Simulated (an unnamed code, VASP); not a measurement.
## Cross-check of Ga2O3 (partly crystallised Ga2O3) between VASP and the unnamed code

Wanted: the spread between two codes on one cell, functional and k mesh. Of the first pair: The structure shown is the start of the unnamed-code relaxation below; VASP solves that cell, so the two are compared at the walk's first step.

Method: plane waves, with VASP 6.6.1 beside it; PBE, in the unnamed code.

## (1) Set-up

The cell holds 100 atoms: 40 Ga and 60 O. Cell: a = 10.044 Å, b = 10.044 Å, c = 10.044 Å, α = 90.0°, β = 90.0°, γ = 90.0°. As first built, before any earlier steps moved the atoms or strained the cell (in the runner's words): 100 atoms (40 Fe, 60 O) placed at random at 4.44 g/cm^3, melted at 5000 K for 10 ps at fixed volume with the Morse and Coulomb pair potential with partial charges (Pedone, Malavasi, Menziani, Cormack and Segre, J. Phys. Chem. B 110, 11780 (2006)). Quenched from 5000 K to 300 K at 100 K/ps and fixed volume, held 10 ps at zero pressure, then minimised at fixed cell. Then Fe was replaced by Ga and the cell scaled by 1.003 (the potential has no terms for the new elements, so the cell is a start for a DFT relaxation).

## (2) the unnamed code: relaxation, PBE

The unnamed code runs on its PAW soft_1 files.

The two programs are compared at the cell with which this relaxation starts, whose forces are those of its first step.

input.yaml

```yaml
crystal:
  lattice:
    - [10.04407, 0.0, 0.0]
    - [0.0, 10.04407, 0.0]
    - [0.0, 0.0, 10.04407]
  atoms:
    - { symbol: Ga, position: [0.75672, 0.13839, 0.37233] }
    - { symbol: Ga, position: [0.75884, 0.32205, 0.62576] }
    - { symbol: Ga, position: [0.23537, 0.69813, 0.08063] }
    - { symbol: Ga, position: [0.50308, 0.88714, 0.29846] }
    - { symbol: Ga, position: [0.49281, 0.74433, 0.55733] }
    - { symbol: Ga, position: [0.49921, 0.60449, 0.21124] }
    - { symbol: Ga, position: [0.2304, 0.43052, 0.9838] }
    - { symbol: Ga, position: [0.74124, 0.60845, 0.70684] }
    - { symbol: Ga, position: [0.45756, 0.69369, 0.86833] }
    - { symbol: Ga, position: [0.25629, 0.61158, 0.67813] }
    - { symbol: Ga, position: [0.26139, 0.42911, 0.2816] }
    - { symbol: Ga, position: [0.22154, 0.15221, 0.88395] }
    - { symbol: Ga, position: [0.97155, 0.26608, 0.09293] }
    - { symbol: Ga, position: [0.00885, 0.33549, 0.75918] }
    - { symbol: Ga, position: [0.22068, 0.10276, 0.2064] }
    - { symbol: Ga, position: [0.96325, 0.90666, 0.26225] }
    - { symbol: Ga, position: [0.01522, 0.79726, 0.58704] }
    - { symbol: Ga, position: [0.71455, 0.50861, 0.9596] }
    - { symbol: Ga, position: [0.71187, 0.36185, 0.18626] }
    - { symbol: Ga, position: [0.01217, 0.28213, 0.3865] }
    - { symbol: Ga, position: [0.73187, 0.15545, 0.86289] }
    - { symbol: Ga, position: [0.45692, 0.2413, 0.06766] }
    - { symbol: Ga, position: [0.49063, 0.13854, 0.69948] }
    - { symbol: Ga, position: [0.97871, 0.57012, 0.18171] }
    - { symbol: Ga, position: [0.25455, 0.99051, 0.45562] }
    - { symbol: Ga, position: [0.44747, 0.95204, 0.981] }
    - { symbol: Ga, position: [0.00348, 0.06603, 0.67735] }
    - { symbol: Ga, position: [0.47218, 0.41295, 0.79888] }
    - { symbol: Ga, position: [0.49472, 0.1575, 0.39158] }
    - { symbol: Ga, position: [0.70505, 0.06927, 0.10478] }
[... 64 atom lines left out ...]
    - { symbol: O, position: [0.62508, 0.47953, 0.30258] }
    - { symbol: O, position: [0.14361, 0.64072, 0.23911] }
    - { symbol: O, position: [0.09739, 0.01743, 0.8479] }
    - { symbol: O, position: [0.56387, 0.11536, 0.96534] }
    - { symbol: O, position: [0.61913, 0.99797, 0.42426] }
    - { symbol: O, position: [0.36431, 0.03764, 0.79729] }
kpoints:
  mp_grid: { grid: [1, 1, 1] }
hamiltonian:
  xc: pbe
  pseudopotentials: { kind: paw, paw: { folder: soft_1 } }
scf:
  occupations: { method: fixed }
output:
  forces: true
relax:
  f_tol: 0.05
  max_steps: 150
  cell: {}
```

Command:

```bash
dft run input.yaml --threads 4 --pin off --max-ram 8192MiB --backend cpu --events-out ev --progress --plain --runs-dir out
```

Numbers of over 12 decimals in the logs are rounded to 6 here.

The program printed:

```text
Engine: dft, aarch64-unknown-linux-gnu
Pseudopotentials: kind: paw
Pseudopotential: Ga, paw, valence charge 13, recommended cutoff 420 eV (normal), soft_1/Ga.paw
Pseudopotential: O, paw, valence charge 6, recommended cutoff 420 eV (normal), soft_1/O.paw
Functional definition: PBE
  parameter kappa = 0.804
  parameter beta = 0.066725
  exchange = pbe_x(kappa = kappa, mu = beta*pi^2/3)
  correlation = pbe_c(beta = beta)
Crystal: 100 atoms, lattice volume = 1013.279 Å³
Basis set: ecut = 420 eV, 19837 PW (Γ), exchange–correlation on 144×144×144 points (8 copies of the dense FFT grid, shifted against one another)
Bands: 540, of which v1, the nominal top of the filled ones, is band 440 counted from 1 (439 counted from 0)
Symmetry: 1 space group operations
Space group: P1 (ITA 1), of the structure as read, at distance tolerance 1.0e-4 Å
k-points: 1
Non-local potential: Ga, projectors of the file, l = 0: 2, l = 1: 2, l = 2: 3, l = 3: 1
Non-local potential: O, projectors of the file, l = 0: 2, l = 1: 2, l = 2: 1
PAW form: soft (Blöchl's): semilocal exchange-correlation on the pseudo side does not see the compensation charge
PAW one-centre angular grid: Ga, 590 points (default); XC on 64 Gauss nodes
PAW one-centre angular grid: O, 110 points (default); XC on 64 Gauss nodes
Initial density: superposition of atomic densities (chi_scale 0.1, normalization cell, long waves kept (reshape's long-wave potential 0.12 eV rms))
Initial wavefunctions: pseudopotential atomic-orbital guess
Functional: x = pbe(κ = 0.804, μ = 0.219515), c = pbe(β = 0.066725)
SCF iter   1: F=—  HF=-185404.658770 eV  |F-HF|=—  |Δ(HF+E_count)|=         —  Δρ=1.23e-1  dr2=7.10e1  ethr=3.10e-3  ⟨swp⟩=4.0  Hψ=1420  notcnv=0  defer=93
preconditioner: auto → Resta (q_TF=auto, 2.665 Å⁻¹)  ε∞=4.4  [insulator: Δε(μ)=2.144 eV  Ē_g=18.664 eV  n_scr=340 (ndim 8)  ℏωp=34.6 eV  f_vac=0.015  ε∞_Penn≈4.4]
SCF iter   2: F=—  HF=-185386.596688 eV  |F-HF|=—  |Δ(HF+E_count)|=    1.81e1  Δρ=5.54e-2  dr2=1.44e1  ethr=3.10e-3  ⟨swp⟩=2.0  Hψ=971  notcnv=0  defer=96
SCF iter   3: F=—  HF=-185381.330235 eV  |F-HF|=—  |Δ(HF+E_count)|=    5.27e0  Δρ=1.59e-2  dr2=1.91e0  ethr=1.64e-3  ⟨swp⟩=4.0  Hψ=881  notcnv=0  defer=97
SCF iter   4: F=—  HF=-185380.779837 eV  |F-HF|=—  |Δ(HF+E_count)|=   5.50e-1  Δρ=4.81e-3  dr2=2.06e-1  ethr=2.17e-4  ⟨swp⟩=3.0  Hψ=829  notcnv=0  defer=98
SCF iter   5: F=—  HF=-185380.895397 eV  |F-HF|=—  |Δ(HF+E_count)|=   1.16e-1  Δρ=2.80e-3  dr2=6.59e-2  ethr=2.34e-5  ⟨swp⟩=2.0  Hψ=1013  notcnv=0  defer=98
SCF iter   6: F=—  HF=-185380.923550 eV  |F-HF|=—  |Δ(HF+E_count)|=   2.82e-2  Δρ=8.13e-4  dr2=6.35e-3  ethr=7.49e-6  ⟨swp⟩=3.0  Hψ=866  notcnv=0  defer=98
SCF iter   7: F=—  HF=-185380.926488 eV  |F-HF|=—  |Δ(HF+E_count)|=   2.94e-3  Δρ=6.22e-4  dr2=3.48e-3  ethr=7.21e-7  ⟨swp⟩=2.0  Hψ=886  notcnv=0  defer=98
SCF iter   8: F=—  HF=-185380.926562 eV  |F-HF|=—  |Δ(HF+E_count)|=   7.39e-5  Δρ=1.00e-4  dr2=1.62e-4  ethr=3.96e-7  ⟨swp⟩=2.0  Hψ=842  notcnv=0  defer=98
SCF iter   9: F=—  HF=-185380.926788 eV  |F-HF|=—  |Δ(HF+E_count)|=   2.26e-4  Δρ=9.89e-5  dr2=8.98e-5  ethr=1.85e-8  ⟨swp⟩=2.0  Hψ=886  notcnv=0  defer=96
SCF iter  10: F=—  HF=-185380.928034 eV  |F-HF|=—  |Δ(HF+E_count)|=   1.25e-3  Δρ=4.11e-5  dr2=1.78e-5  ethr=1.02e-8  ⟨swp⟩=2.0  Hψ=884  notcnv=0  defer=96
SCF iter  11: F=—  HF=-185380.928049 eV  |F-HF|=—  |Δ(HF+E_count)|=   1.47e-5  Δρ=1.41e-5  dr2=2.64e-6  ethr=2.02e-9  ⟨swp⟩=2.0  Hψ=832  notcnv=0  defer=96
SCF iter  12: F=—  HF=-185380.928051 eV  |F-HF|=—  |Δ(HF+E_count)|=   2.67e-6  Δρ=7.02e-6  dr2=5.32e-7  ethr=3.00e-10  ⟨swp⟩=2.0  Hψ=883  notcnv=0  defer=96
SCF iter  13: F=-185380.928052 eV  HF=-185380.928052 eV  |F-HF|=4.34e-8  |Δ(HF+E_count)|=   2.72e-7  Δρ=2.76e-6  dr2=8.48e-8  ethr=1.14e-11  ⟨swp⟩=3.0  Hψ=1971  notcnv=0
SCF 1 converged in 13 iterations: F = -185380.928052 eV  dr2 = 8.48e-8
  greatest PAW one-centre occupation: 0.998 electrons in one spin orbital (limit 2), on the Ga atom at site 16 (counted from 0), in its partial waves of l = 2
relax step   1: F+E_penalty+E_count = -185380.92805161 eV  Δ(F+E_penalty+E_count) = +0.000e0 eV  max|allowed force component| = 9.577e-1 eV/Å  Δτ_max = 0.0000 Å  P = +5.308 GPa  Ω = 1013.279 Å³  (13 SCF iters, dr2 threshold 1.00e-7 eV, accepted)
Crystal: 100 atoms, lattice volume = 1041.334 Å³
Basis set: ecut = 420 eV, 20359 PW (Γ), exchange–correlation on 144×144×144 points (8 copies of the dense FFT grid, shifted against one another)
Initial density: handed on by an earlier stage of this run
Initial wavefunctions: those handed on with the density
iter 1 solved again at ethr=1.29e-4 eV; its pass at ethr=3.10e-3 eV (dr2=1.14e0 eV) is discarded
SCF iter   1: F=—  HF=-185384.242266 eV  |F-HF|=—  |Δ(HF+E_count)|=         —  Δρ=1.78e-2  dr2=1.14e0  ethr=1.29e-4  ⟨swp⟩=2.0  Hψ=2285  notcnv=0  defer=96
[...]
0.004471      -0.003147       0.000128
        0.001457       0.000128      -0.000339
  P = ⅓ Tr σ = -0.0006 GPa (-0.006 kbar)
--- Relaxed structure (23 steps of the walk, 22 accepted, 3 SCFs on fresh bases) ---
  F+E_penalty+E_count = -185388.65337554 eV   max|allowed force component| = 5.507e-3 eV/Å   (the final SCF, on the basis selected at the relaxed cell)
  cell:  # Å, volume = 1106.2479 Å³
    - [9.741951, 0.117257, -0.208632]
    - [0.117257, 10.507210, 0.118230]
    - [-0.208632, 0.118230, 10.814654]
  atoms:
    - { symbol: Ga, position: [0.779772, 0.135680, 0.385997] }
    - { symbol: Ga, position: [0.721931, 0.326642, 0.597143] }
    - { symbol: Ga, position: [0.243849, 0.690972, 0.071223] }
    - { symbol: Ga, position: [0.491370, 0.893574, 0.294153] }
    - { symbol: Ga, position: [0.454198, 0.748820, 0.561655] }
    - { symbol: Ga, position: [0.503729, 0.619342, 0.203581] }
    - { symbol: Ga, position: [0.261821, 0.443552, 0.954046] }
    - { symbol: Ga, position: [0.706014, 0.614477, 0.660318] }
    - { symbol: Ga, position: [0.469360, 0.701271, 0.855062] }
    - { symbol: Ga, position: [0.240963, 0.608770, 0.670245] }
    - { symbol: Ga, position: [0.303999, 0.419798, 0.246519] }
    - { symbol: Ga, position: [0.211832, 0.136423, 0.872882] }
    - { symbol: Ga, position: [0.986919, 0.292085, 0.060797] }
    - { symbol: Ga, position: [-0.00333475, 0.329790, 0.759838] }
    - { symbol: Ga, position: [0.259826, 0.128596, 0.169775] }
    - { symbol: Ga, position: [0.941693, 0.888033, 0.304150] }
    - { symbol: Ga, position: [-0.00144293, 0.782359, 0.597282] }
    - { symbol: Ga, position: [0.743856, 0.525438, 0.959208] }
    - { symbol: Ga, position: [0.719519, 0.368060, 0.204755] }
    - { symbol: Ga, position: [0.051126, 0.278403, 0.336014] }
    - { symbol: Ga, position: [0.729206, 0.176827, 0.850718] }
    - { symbol: Ga, position: [0.509419, 0.265944, 0.048378] }
    - { symbol: Ga, position: [0.461789, 0.119933, 0.688576] }
    - { symbol: Ga, position: [0.988468, 0.556052, 0.217985] }
[...]
- { symbol: Ga, position: [0.487221, 0.471039, 0.445173] }
    - { symbol: Ga, position: [0.000185867, 0.503581, 0.534367] }
    - { symbol: Ga, position: [0.712046, 0.802351, 0.095005] }
    - { symbol: Ga, position: [0.719817, 0.953044, 0.577723] }
    - { symbol: Ga, position: [0.775277, 0.688256, 0.371148] }
    - { symbol: Ga, position: [0.233831, 0.261881, 0.555014] }
    - { symbol: Ga, position: [0.783027, 0.851918, 0.856332] }
    - { symbol: Ga, position: [0.220784, 0.875234, 0.787277] }
    - { symbol: O, position: [0.131125, 0.664935, 0.513324] }
    - { symbol: O, position: [0.902461, 0.553341, 0.374878] }
    - { symbol: O, position: [0.635177, 0.777440, 0.603356] }
    - { symbol: O, position: [0.864346, 0.065913, 0.532291] }
    - { symbol: O, position: [0.350793, 0.283226, 0.145194] }
    - { symbol: O, position: [0.353256, 0.546608, 0.823091] }
    - { symbol: O, position: [0.137813, 0.151893, 0.437806] }
    - { symbol: O, position: [0.362590, 0.773980, 0.708444] }
    - { symbol: O, position: [0.392715, 0.316097, 0.906142] }
    - { symbol: O, position: [0.643252, 0.235032, 0.469937] }
    - { symbol: O, position: [0.368126, 0.048830, 0.296443] }
    - { symbol: O, position: [0.368776, 0.768670, 0.199772] }
    - { symbol: O, position: [0.576996, 0.931738, 0.134720] }
    - { symbol: O, position: [0.369574, 0.087934, 0.538440] }
    - { symbol: O, position: [0.627538, 0.203077, 0.197140] }
    - { symbol: O, position: [0.121593, 0.931785, 0.603813] }
    - { symbol: O, position: [0.400759, 0.295706, 0.654678] }
    - { symbol: O, position: [0.648055, 0.317325, 0.757571] }
    - { symbol: O, position: [0.105210, 0.729532, 0.754119] }
    - { symbol: O, position: [0.810917, 0.928695, 1.010308] }
    - { symbol: O, position: [0.903373, 0.360268, 0.600112] }
    - { symbol: O, position: [0.593501, 0.728087, 0.334862] }
    - { symbol: O, position: [0.859215, 0.285711, 0.318982] }
    - { symbol: O, position: [0.387316, 0.321510, 0.396980] }
[...]
- { symbol: O, position: [0.833484, 0.199902, 0.012870] }
    - { symbol: O, position: [0.408460, 0.574140, 0.579214] }
    - { symbol: O, position: [0.596034, 0.475431, 0.286866] }
    - { symbol: O, position: [0.117021, 0.681574, 0.202999] }
    - { symbol: O, position: [0.094242, -0.00350038, 0.842191] }
    - { symbol: O, position: [0.588474, 0.118251, 0.960859] }
    - { symbol: O, position: [0.609242, 0.997160, 0.416523] }
    - { symbol: O, position: [0.362670, 0.029641, 0.804408] }
```

Wall time 11 min (4 threads of Arm Neoverse V1, shared host); peak memory 1.7 GiB.

## (3) VASP: single point, PBE, start cell, pair 1

The same cell, functional and mesh now go to VASP, with its own data sets.

Lines of VASP's logs that name or quote its potential files are left out.

INCAR

```
SYSTEM = Ga2O3
PREC = Accurate
ENCUT = 520
EDIFF = 1E-06
NELM = 120
ISMEAR = 0
SIGMA = 0.01
LREAL = Auto
ALGO = Normal
GGA = PE
NBANDS = 512
LORBIT = 11
LWAVE = .FALSE.
LCHARG = .FALSE.
ISIF = 2
LASPH = .TRUE.
GGA_COMPAT = .FALSE.
EFERMI = MIDGAP
NCORE = 2
```

POSCAR

```
Ga2O3
1.0
   10.0440700000      0.0000000000      0.0000000000
    0.0000000000     10.0440700000      0.0000000000
    0.0000000000      0.0000000000     10.0440700000
Ga O
40 60
Direct
    0.7567151563      0.1383901148      0.3723291455
    0.7588358106      0.3220507225      0.6257622657
    0.2353727125      0.6981333264      0.0806346431
    0.5030829136      0.8871403724      0.2984646662
    0.4928081943      0.7443297388      0.5573338298
    0.4992099816      0.6044860301      0.2112390694
    0.2304046069      0.4305226865      0.9838043741
    0.7412433406      0.6084485672      0.7068449344
    0.4575635176      0.6936928954      0.8683332553
    0.2562905276      0.6115847460      0.6781314746
    0.2613880628      0.4291089170      0.2815989932
    0.2215436571      0.1522092140      0.8839544129
    0.9715483863      0.2660773969      0.0929304555
    0.0088509937      0.3354914890      0.7591842749
    0.2206774744      0.1027571492      0.2064003935
    0.9632549355      0.9066643303      0.2622542455
    0.0152229126      0.7972564906      0.5870429019
    0.7145509739      0.5086085621      0.9596010382
    0.7118727767      0.3618453476      0.1862591559
    0.0121663828      0.2821266678      0.3864967090
    0.7318746285      0.1554549102      0.8628872559
    0.4569163696      0.2412966059      0.0676618144
    0.4906278033      0.1385394566      0.6994774031
    0.9787068390      0.5701174922      0.1817092075
    0.2545482061      0.9905148013      0.4556220735
    0.4474680085      0.9520443406      0.9809967473
    0.0034846432      0.0660290102      0.6773548970
    0.4721791067      0.4129501288      0.7988793388
    0.4947197700      0.1574959155      0.3915842880
    0.7050528322      0.0692747064      0.1047782423
[... 64 atom lines left out ...]
    0.6250752932      0.4795267257      0.3025765452
    0.1436071234      0.6407163630      0.2391062587
    0.0973907987      0.0174331720      0.8479032902
    0.5638750029      0.1153616014      0.9653357653
    0.6191314875      0.9979719377      0.4242602849
    0.3643144661      0.0376441024      0.7972863590
```

KPOINTS

```
Automatic mesh
0
Gamma
1 1 1
0 0 0
```

PAW data sets: Ga_d and O (PBE family, release 64).

Command:

```bash
mpirun -np 8 vasp_gam
```

The program printed:

```text
[banner, memory and clock lines left out]
running    8 mpi-ranks, on    1 nodes
[...]
LDA part: xc-table for (Slater+PW92), standard interpolation
 POSCAR, INCAR and KPOINTS ok, starting setup
[...]
entering main loop
       N       E                     dE             d eps       ncg     rms          rms(c)
DAV:   1     0.265107924574E+05    0.26511E+05   -0.29708E+05  1032   0.371E+03
DAV:   2     0.625911160739E+04   -0.20252E+05   -0.19261E+05  1024   0.108E+03
DAV:   3     0.303607293678E+03   -0.59555E+04   -0.56236E+04  1296   0.398E+02
DAV:   4    -0.579564321563E+03   -0.88317E+03   -0.85834E+03  1192   0.160E+02
[...]
DAV:  20    -0.576051251990E+03   -0.92252E-06   -0.27875E-05  1384   0.351E-02    0.325E-03
DAV:  21    -0.576051254265E+03   -0.22751E-05   -0.27195E-05  1080   0.214E-02    0.277E-03
DAV:  22    -0.576051254300E+03   -0.35085E-07   -0.22483E-06   760   0.107E-02
   1 F= -.57605125E+03 E0= -.57605125E+03  d E =0.000000E+00
```

[end of part 1 of 2]

[Lines on the potential files, build, host, timing and source positions are cut from VASP's logs without a mark.]

[Logs are printed without paths, hosts, clocks, repeated set-up lines and the standing remarks that a program may print on its own settings, such as how far it seeks lower states.]

[Hosts, paths, dates, database ids (printed as entryN), source tags and the programs' standing remarks are cut or masked in the printed files.]

[VASP runs that did not converge can be left out without a line of their own.]
